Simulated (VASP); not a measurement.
A run of VASP 6.6.1 is set up as follows.

Contents of INCAR:

```
ALGO = Fast
EDIFF = 1E-7
ENCUT = 520
GGA = PS
ISIF = 2
ISMEAR = 0
LASPH = True
LCHARG = False
LREAL = False
LWAVE = False
NBANDS = 12
NELM = 100
PREC = Accurate
SIGMA = 0.15
```

File KPOINTS:

```
k-points
0
Gamma
  15 15 15
```

POSCAR

```
SbAs
1.0
    2.0127488605      1.1620610964      3.6123300000
   -2.0127488605      1.1620610964      3.6123300000
    0.0000000000     -2.3241221929      3.6123300000
Sb As
1 1
Direct
    0.5000000000      0.5000000000      0.5000000000
    0.0000000000      0.0000000000      0.0000000000
```

Potentials or basis: VASP PAW PBE potentials, release 64 (Sb, As).

Run with:

```console
$ cat potpaw_PBE.64/Sb/POTCAR potpaw_PBE.64/As/POTCAR > POTCAR
$ mpirun -np 1 vasp_std > vasp.out
```

(1) Estimate the band gap on the k mesh.

(2) Estimate the pressure.

## Answers

(1) none (metal or under the smearing width).

(2) -4.0 GPa.

Caveat: the PAW data sets were made with another functional, which shifts forces and pressure a little.

Time and hardware: the PBEsol single point behind this (2 atoms in its input) needed 1.9 min on one MPI rank of Intel Xeon Platinum 8488C (Sapphire Rapids). The host was shared with other jobs.
